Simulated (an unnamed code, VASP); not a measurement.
# Cross-check of CaMoO4 (I4_1/a) between VASP and the unnamed code, part 2 of 2

One calculation is typed for both programs; each brings its own data sets. How far apart do they land? Of the first pair: The structure shown is the start of the unnamed-code relaxation below; VASP solves that cell, so the two are compared at the walk's first step.

VASP 6.6.1 and the unnamed code.

So far: Starting point; the unnamed code: relaxation, PBE0 form with 24.5 % exact exchange.

## Step 3: VASP: single point, PBE0 form with 24.5 % exact exchange, start cell, pair 1

Level of this step: PBE0 form with an exact-exchange share of 0.245, no spin polarisation; plane waves and PAW (Ca_sv, Mo_sv, O) (VASP).

The same cell, functional and mesh now go to VASP, with its own data sets.

Lines of VASP's logs that name or quote its potential files are left out.

The run reads the wave functions of an earlier VASP run, which isn't shown here.

INCAR reads:

```
SYSTEM = CaMoO4
PREC = Accurate
ENCUT = 520
EDIFF = 1E-06
NELM = 100
ISMEAR = 0
SIGMA = 0.01
LREAL = .FALSE.
ALGO = Normal
LHFCALC = .TRUE.
AEXX = 0.245
GGA = PE
LASPH = .TRUE.
NBANDS = 60
PRECFOCK = Fast
LORBIT = 11
LWAVE = .FALSE.
LCHARG = .FALSE.
NCORE = 8
ISIF = 2
```

POSCAR reads:

```
CaMoO4
1.0
   -2.6026654850      2.6026654850      5.6524874800
    2.6026654850     -2.6026654850      5.6524874800
    2.6026654867      2.6026654867     -5.6524874800
Ca Mo O
2 2 8
Direct
    0.4999568792      0.4999568792      0.0000000000
    0.2499784394      0.7500427033      0.5000642636
    0.0000000000      0.0000000000      0.0000000000
    0.7500427033      0.2499784394      0.5000642636
    0.1573751427      0.7625239831      0.0910604921
    0.8162726279      0.4074609668      0.8948518401
    0.5126302695      0.9214419305      0.1052766871
    0.6712903080      0.0661414677      0.9086838136
    0.0785792124      0.1836637888      0.5911247557
    0.2373935057      0.3286461087      0.3947875765
    0.5926486325      0.4873719453      0.4088116608
    0.9336875641      0.8426270720      0.6051488399
```

KPOINTS reads:

```
Automatic mesh
0
Gamma
2 2 3
0 0 0
```

Potentials, in the order of the species: Ca_sv, Mo_sv and O (PBE family, release 64).

On the command line:

```console
$ mpirun -np 8 vasp_std
```

Numbers of over 12 decimals in the logs are rounded to 6 here.

Log:

```text
[banner, memory and clock lines left out]
running    8 mpi-ranks, on    1 nodes
 distrk:  each k-point on    8 cores,    1 groups
 distr:  one band on    8 cores,    1 groups

 POSCAR found type information on POSCAR CaMoO
 POSCAR found :  3 types and      12 ions
|                                                                             |
|           W    W    AA    RRRRR   N    N  II  N    N   GGGG   !!!           |
|           W    W   A  A   R    R  NN   N  II  NN   N  G    G  !!!           |
|           W    W  A    A  R    R  N N  N  II  N N  N  G       !!!           |
|           W WW W  AAAAAA  RRRRR   N  N N  II  N  N N  G  GGG   !            |
|           WW  WW  A    A  R   R   N   NN  II  N   NN  G    G                |
|           W    W  A    A  R    R  N    N  II  N    N   GGGG   !!!           |
|                                                                             |
|     For optimal performance we recommend to set                             |
|       NCORE = 2 up to number-of-cores-per-socket                            |
|     NCORE specifies how many cores store one orbital (NPAR=cpu/NCORE).      |
|     This setting can greatly improve the performance of VASP for DFT.       |
|     The default, NCORE=1 might be grossly inefficient on modern             |
|     multi-core architectures or massively parallel machines. Do your        |
|     Unfortunately you need to use the default for GW and RPA                |
|     calculations (for HF NCORE is supported but not extensively tested      |
|     yet).                                                                   |
|                                                                             |

 LDA part: xc-table for (Slater+PW92), standard interpolation
|                                                                             |
|           W    W    AA    RRRRR   N    N  II  N    N   GGGG   !!!           |
|           W    W   A  A   R    R  NN   N  II  NN   N  G    G  !!!           |
|           W    W  A    A  R    R  N N  N  II  N N  N  G       !!!           |
|           W WW W  AAAAAA  RRRRR   N  N N  II  N  N N  G  GGG   !            |
|           WW  WW  A    A  R   R   N   NN  II  N   NN  G    G                |
|           W    W  A    A  R    R  N    N  II  N    N   GGGG   !!!           |
|                                                                             |
|     Your reciprocal lattice and k-lattice belong to different lattice       |
|     classes:                                                                |
|                                                                             |
|        The reciprocal lattice is body-centered tetragonal,                  |
|        whereas your k-lattice is base-centered monoclinic.                  |
|                                                                             |
|     Results are often still useful ...                                      |
|                                                                             |

 found WAVECAR, reading the header
 POSCAR, INCAR and KPOINTS ok, starting setup
 FFT: planning ... GRIDC
 FFT: planning ... GRID_SOFT
 FFT: planning ... GRID
 reading WAVECAR
 the WAVECAR file was read successfully
 initial charge from wavefunction
 entering main loop
       N       E                     dE             d eps       ncg     rms          rms(c)
DAV:   1    -0.122866576076E+03   -0.12287E+03   -0.22697E+00  1032   0.101E+01    0.715E+00
DAV:   2    -0.122689958148E+03    0.17662E+00   -0.59681E-01  1076   0.546E+00    0.149E+00
DAV:   3    -0.122725053293E+03   -0.35095E-01   -0.62208E-02  1112   0.142E+00    0.101E+00
DAV:   4    -0.122714536915E+03    0.10516E-01   -0.22776E-02  1064   0.103E+00    0.288E-01
DAV:   5    -0.122715685778E+03   -0.11489E-02   -0.35693E-03  1216   0.315E-01    0.271E-01
DAV:   6    -0.122714888525E+03    0.79725E-03   -0.11809E-03  1120   0.243E-01    0.105E-01
DAV:   7    -0.122714892834E+03   -0.43097E-05   -0.32612E-04  1336   0.881E-02    0.864E-02
DAV:   8    -0.122714844969E+03    0.47866E-04   -0.81003E-05  1156   0.594E-02    0.322E-02
DAV:   9    -0.122714841648E+03    0.33204E-05   -0.19823E-05  1228   0.217E-02    0.184E-02
DAV:  10    -0.122714838764E+03    0.28846E-05   -0.48053E-06   992   0.136E-02    0.155E-02
DAV:  11    -0.122714839068E+03   -0.30428E-06   -0.14166E-06   696   0.666E-03
   1 F= -.12271484E+03 E0= -.12271484E+03  d E =-.437987-106
```

OUTCAR, selected parts (step 3):

```text
ion  position               nearest neighbor table
   1  0.500  0.500  0.000-  11 2.42   9 2.42   7 2.42   6 2.42   5 2.45   8 2.45  12 2.45  10 2.45

  LATTYP: Found a body centered tetragonal cell.
 ALAT       =     5.2053309717
 C/A-ratio  =     2.1718071380

 Subroutine GETGRP returns: Found  1 space group operations
 (whereof  1 operations were pure point group operations)

The static configuration has the point symmetry C_1 .

 Found      8 irreducible k-points:

   k-points           NKPTS =      8   k-points in BZ     NKDIM =     12   number of bands    NBANDS=     60

   dimension x,y,z NGX =    50 NGY =   50 NGZ =   50
   dimension x,y,z NGXF=   100 NGYF=  100 NGZF=  100

   ENCUT  =  520.0 eV  38.22 Ry    6.18 a.u.  12.54 12.54 12.54*2*pi/ulx,y,z

   NELECT =      96.0000    total number of electrons

 k-points in reciprocal lattice and weights: Automatic mesh
   0.00000000  0.00000000  0.00000000       0.083
   0.50000000 -0.00000000 -0.00000000       0.083
  -0.00000000  0.50000000 -0.00000000       0.083
   0.50000000  0.50000000  0.00000000       0.083
   0.00000000  0.00000000  0.33333333       0.167
   0.50000000  0.00000000  0.33333333       0.167
   0.00000000  0.50000000  0.33333333       0.167
   0.50000000  0.50000000  0.33333333       0.167

  exchange ACFDT corr.  =         0.00000000  see jH, gK, PRB 81, 115126

 average (electrostatic) potential at core
       1 -38.4369       2 -38.4361       3 -73.9188       4 -73.9163       5 -64.5218
       6 -64.5218       7 -64.5221       8 -64.5185       9 -64.5200      10 -64.5222
      11 -64.5180      12 -64.5221

 E-fermi :   1.3299

 k-point     1 :       0.0000    0.0000    0.0000
  band No.  band energies     occupation
    ...
     44      -0.0531      2.00000
     45       0.4820      2.00000
     46       0.8283      2.00000
     47       1.1735      2.00000
     48       1.1759      2.00000
     49       6.7646      0.00000
     50       7.1825      0.00000
     51       7.5069      0.00000
     52       7.5908      0.00000
     53       9.1101      0.00000
    ...

 k-point     2 :       0.5000   -0.0000   -0.0000
  band No.  band energies     occupation
    ...
     44       0.3943      2.00000
     45       0.5162      2.00000
     46       0.5952      2.00000
     47       0.8411      2.00000
     48       0.8994      2.00000
     49       7.1357      0.00000
     50       7.3080      0.00000
     51       7.3582      0.00000
     52       7.5632      0.00000
     53       8.9658      0.00000
    ...

 k-point     3 :      -0.0000    0.5000   -0.0000
  band No.  band energies     occupation
    ...
     44       0.3939      2.00000
     45       0.5173      2.00000
     46       0.5937      2.00000
     47       0.8406      2.00000
     48       0.8993      2.00000
     49       7.1356      0.00000
     50       7.3078      0.00000
     51       7.3585      0.00000
     52       7.5638      0.00000
     53       8.9665      0.00000
    ...

  Total       -0.7347284     -0.7359107     -0.3360369      0.0231678     -0.0023407     -0.0037569
  in kB       -7.6860129     -7.6983813     -3.5152907      0.2423587     -0.0244866     -0.0393009
  external PRESSURE =      -6.2998950 kB  Pullay stress =       0.0000000 kB

  energy-cutoff  :      520.00
  volume of cell :      153.16
      direct lattice vectors                 reciprocal lattice vectors
    -2.602665485  2.602665485  5.652487480    -0.000000000  0.192110743  0.088456631
     2.602665485 -2.602665485  5.652487480     0.192110743 -0.000000000  0.088456631
     2.602665487  2.602665487 -5.652487480     0.192110743  0.192110743  0.000000000

 POSITION                                       TOTAL-FORCE (eV/Angst)
 -----------------------------------------------------------------------------------
      0.00000      0.00000      5.65200        -0.001440     -0.000027      0.003485
      2.60300      0.00000      2.82600        -0.001772      0.001750     -0.000035
      0.00000      0.00000      0.00000         0.007611     -0.014515     -0.007173
      0.00000      2.60300      2.82600        -0.001135     -0.007985      0.014575
      1.81200     -1.33800      4.68500         0.280794     -0.483702      0.365714
      1.26500      3.39300      1.85900        -0.478164     -0.273860      0.357119
      1.33800     -0.79000      7.51100         0.485304      0.271132      0.361437
      0.79000      3.94000     -0.96800        -0.284106      0.498527      0.377246
      1.81200      1.26500     -1.85900         0.279227     -0.483923     -0.363254
      1.26500      0.79000      0.96800        -0.494089     -0.275800     -0.374229
      0.79000      1.33800      3.79400        -0.279161      0.487379     -0.369491
      1.33800      1.81200      6.62000         0.486931      0.281025     -0.365393
 -----------------------------------------------------------------------------------
    total drift:                               -0.000002      0.000001      0.000007

  FREE ENERGIE OF THE ION-ELECTRON SYSTEM (eV)
  ---------------------------------------------------
  free  energy   TOTEN  =      -122.7148390679 eV

  energy  without entropy=     -122.7148390679  energy(sigma->0) =     -122.71483907

 total charge
# of ion       s       p       d       tot
------------------------------------------
    1        2.019   5.870   0.190   8.080
    2        2.019   5.870   0.190   8.080
    3        2.470   6.375   3.893  12.739
    4        2.471   6.376   3.894  12.740
    5        1.587   3.496   0.000   5.082
    6        1.587   3.496   0.000   5.083
    7        1.587   3.496   0.000   5.083
    8        1.587   3.496   0.000   5.082
    9        1.587   3.496   0.000   5.083
   10        1.587   3.496   0.000   5.082
   11        1.587   3.496   0.000   5.082
   12        1.587   3.496   0.000   5.083
--------------------------------------------------
tot         21.674  52.457   8.167  82.298

[... 3 further parts left out ...]
```

This run has no spin polarisation, so a moment on Mo, if there is one, isn't seen.

## Step 4: Differences

Known differences besides the potentials themselves: exact exchange at q = 0 is treated differently, which shows on coarse meshes; VASP keeps PBE cores, the unnamed code makes them for the functional; fixed occupations in the unnamed code, narrow Gaussian smearing in VASP; the cutoff is 420 eV in the unnamed code and 520 eV in VASP; VASP takes a coarser grid for exact exchange (PRECFOCK = Fast). Total energies have different zeros and are not compared.

Forces on 7 of the 12 atoms, those with the largest forces and the largest differences (eV/Å; atoms numbered as in POSCAR):

```
atom         unnamed x, y, z            VASP x, y, z
  O6   -0.570, -0.338, 0.441   -0.478, -0.274, 0.357
  O7     0.573, 0.336, 0.443     0.485, 0.271, 0.361
  O8    -0.339, 0.570, 0.443    -0.284, 0.499, 0.377
  O9   0.339, -0.570, -0.443   0.279, -0.484, -0.363
 O10  -0.573, -0.336, -0.443  -0.494, -0.276, -0.374
 O11   -0.338, 0.568, -0.441   -0.279, 0.487, -0.369
 O12    0.570, 0.338, -0.441    0.487, 0.281, -0.365
```

The forces differ by 60 meV/Å r.m.s., which is 19.0 % of the r.m.s. force of 0.316 eV/Å (both taken over all components).

## Step 5: unnamed code: relaxation, PBE0 form with 24.5 % exact exchange

This run makes the geometry at which the two programs are then compared.

The structure compared here is the end of the unnamed-code relaxation.

This is the run of step 2 again, met here at its other cell.

## Step 6: VASP: single point, PBE0 form with 24.5 % exact exchange, relaxed atoms in a fixed cell, pair 2

The same cell, functional and mesh now go to VASP, with its own data sets.

The run reads the wave functions of an earlier VASP run, which isn't shown here.

INCAR is that of step 3.

POSCAR reads:

```
CaMoO4
1.0
   -2.6026654858      2.6026654858      5.6524874800
    2.6026654858     -2.6026654858      5.6524874800
    2.6026654858      2.6026654858     -5.6524874800
Ca Mo O
2 2 8
Direct
    0.5000300000      0.5000100000      0.9999700000
    0.2499700000      0.7499900000      0.5000300000
    0.9999700000      0.9999300000      0.9999400000
    0.7500300000      0.2500700000      0.5000600000
    0.1577200000      0.7665400000      0.0931700000
    0.8145400000      0.4077200000      0.8911500000
    0.5165900000      0.9234900000      0.1089100000
    0.6733900000      0.0645000000      0.9067800000
    0.0766100000      0.1855000000      0.5932200000
    0.2334100000      0.3265100000      0.3910900000
    0.5922800000      0.4834600000      0.4068300000
    0.9354600000      0.8422800000      0.6088500000
```

KPOINTS is that of step 3.

On the command line:

```console
$ mpirun -np 8 vasp_std
```

Log:

```text
[banner, memory and clock lines left out]
running    8 mpi-ranks, on    1 nodes
[...]
[... a notice as in an earlier step ...]

 LDA part: xc-table for (Slater+PW92), standard interpolation
 [... a notice as in an earlier step ...]

 found WAVECAR, reading the header
 POSCAR, INCAR and KPOINTS ok, starting setup
[...]
reading WAVECAR
 the WAVECAR file was read successfully
 initial charge from wavefunction
 entering main loop
       N       E                     dE             d eps       ncg     rms          rms(c)
DAV:   1    -0.122888800676E+03   -0.12289E+03   -0.22836E+00  1028   0.101E+01    0.734E+00
DAV:   2    -0.122729413148E+03    0.15939E+00   -0.56310E-01  1072   0.532E+00    0.164E+00
DAV:   3    -0.122759784857E+03   -0.30372E-01   -0.63544E-02  1116   0.144E+00    0.959E-01
DAV:   4    -0.122750639529E+03    0.91453E-02   -0.19490E-02  1068   0.962E-01    0.284E-01
[...]
DAV:   9    -0.122750683043E+03    0.39517E-05   -0.18406E-05  1188   0.215E-02    0.181E-02
DAV:  10    -0.122750680300E+03    0.27432E-05   -0.45123E-06  1008   0.127E-02    0.146E-02
DAV:  11    -0.122750680546E+03   -0.24662E-06   -0.13760E-06   688   0.642E-03
   1 F= -.12275068E+03 E0= -.12275068E+03  d E =-.475502-116
```

OUTCAR, selected parts (step 6):

```text
  Total        2.4987730      2.5048026      2.8234195      0.0059876      0.0059932      0.0000225
  in kB       26.1397293     26.2028048     29.5358644      0.0626360      0.0626946      0.0002349
  external PRESSURE =      27.2927995 kB  Pullay stress =       0.0000000 kB

 POSITION                                       TOTAL-FORCE (eV/Angst)
 -----------------------------------------------------------------------------------
      2.60254      2.60264      0.00040         0.000309     -0.000347     -0.000565
      2.60280      0.00003      2.82585        -0.000309      0.000347      0.000565
      2.60241      2.60261      5.65226         0.002503     -0.001530     -0.000471
      0.00026      2.60272      2.82647        -0.002503      0.001530      0.000471
      1.82705     -1.34206      4.69773        -0.057411      0.066648     -0.085570
      1.26055      3.37818      1.87160         0.068110      0.057976     -0.084724
      1.34248     -0.77557      7.52442        -0.064742     -0.059341     -0.085108
      0.77531      3.94478     -0.95465         0.057039     -0.066734     -0.084484
      1.82736      1.26055     -1.87160        -0.057039      0.066734      0.084484
      1.26018      0.77557      0.95431         0.064742      0.059341      0.085108
      0.77562      1.34206      3.78101         0.057411     -0.066648      0.085570
      1.34212      1.82715      6.60714        -0.068110     -0.057976      0.084724
 -----------------------------------------------------------------------------------
    total drift:                               -0.000001      0.000001      0.000000

  FREE ENERGIE OF THE ION-ELECTRON SYSTEM (eV)
  ---------------------------------------------------
  free  energy   TOTEN  =      -122.7506805464 eV

  energy  without entropy=     -122.7506805464  energy(sigma->0) =     -122.75068055

[... 1 part as in an earlier step ...]

[... 2 further parts left out ...]
[key lines of the parts left out:]
E-fermi :   1.3033
```

The run ends at a pressure of 2.73 GPa, with forces up to 0.12 eV/Å.

## Step 7: Differences

Both answers:

```
              quantity  unnamed  VASP  difference
gap on the k mesh (eV)   5.767  5.774      -0.007
```

A gap on the mesh is an upper bound, since the band edges may lie between its points.

## Step 8: What came out

| Item | Value |
| --- | --- |
| r.m.s. force difference (single point, PBE0 form with 24.5 % exact exchange, start cell, pair 1) | 19 % of the r.m.s. force |
| difference in gap on the k mesh (single point, PBE0 form with 24.5 % exact exchange, relaxed atoms in a fixed cell, pair 2) | -0.0069 eV |

In words: The r.m.s. force difference is 19 % of the r.m.s. force (single point, PBE0 form with 24.5 % exact exchange, start cell, pair 1), beyond the 3 % picked in this series as the mark of a large difference. What causes the difference of the single point, PBE0 form with 24.5 % exact exchange, start cell, pair 1 pair stays open here. Such differences can come from data sets, numerical settings and the points named under the comparisons, not from the functional's error against experiment.

[Lines on the potential files, build, host, timing and source positions are cut from VASP's logs without a mark.]

[Logs are printed without paths, hosts, clocks, repeated set-up lines and the standing remarks that a program may print on its own settings, such as how far it seeks lower states.]

[Hosts, paths, dates, database ids (printed as entryN), source tags and the programs' standing remarks are cut or masked in the printed files.]

[VASP runs that did not converge can be left out without a line of their own.]
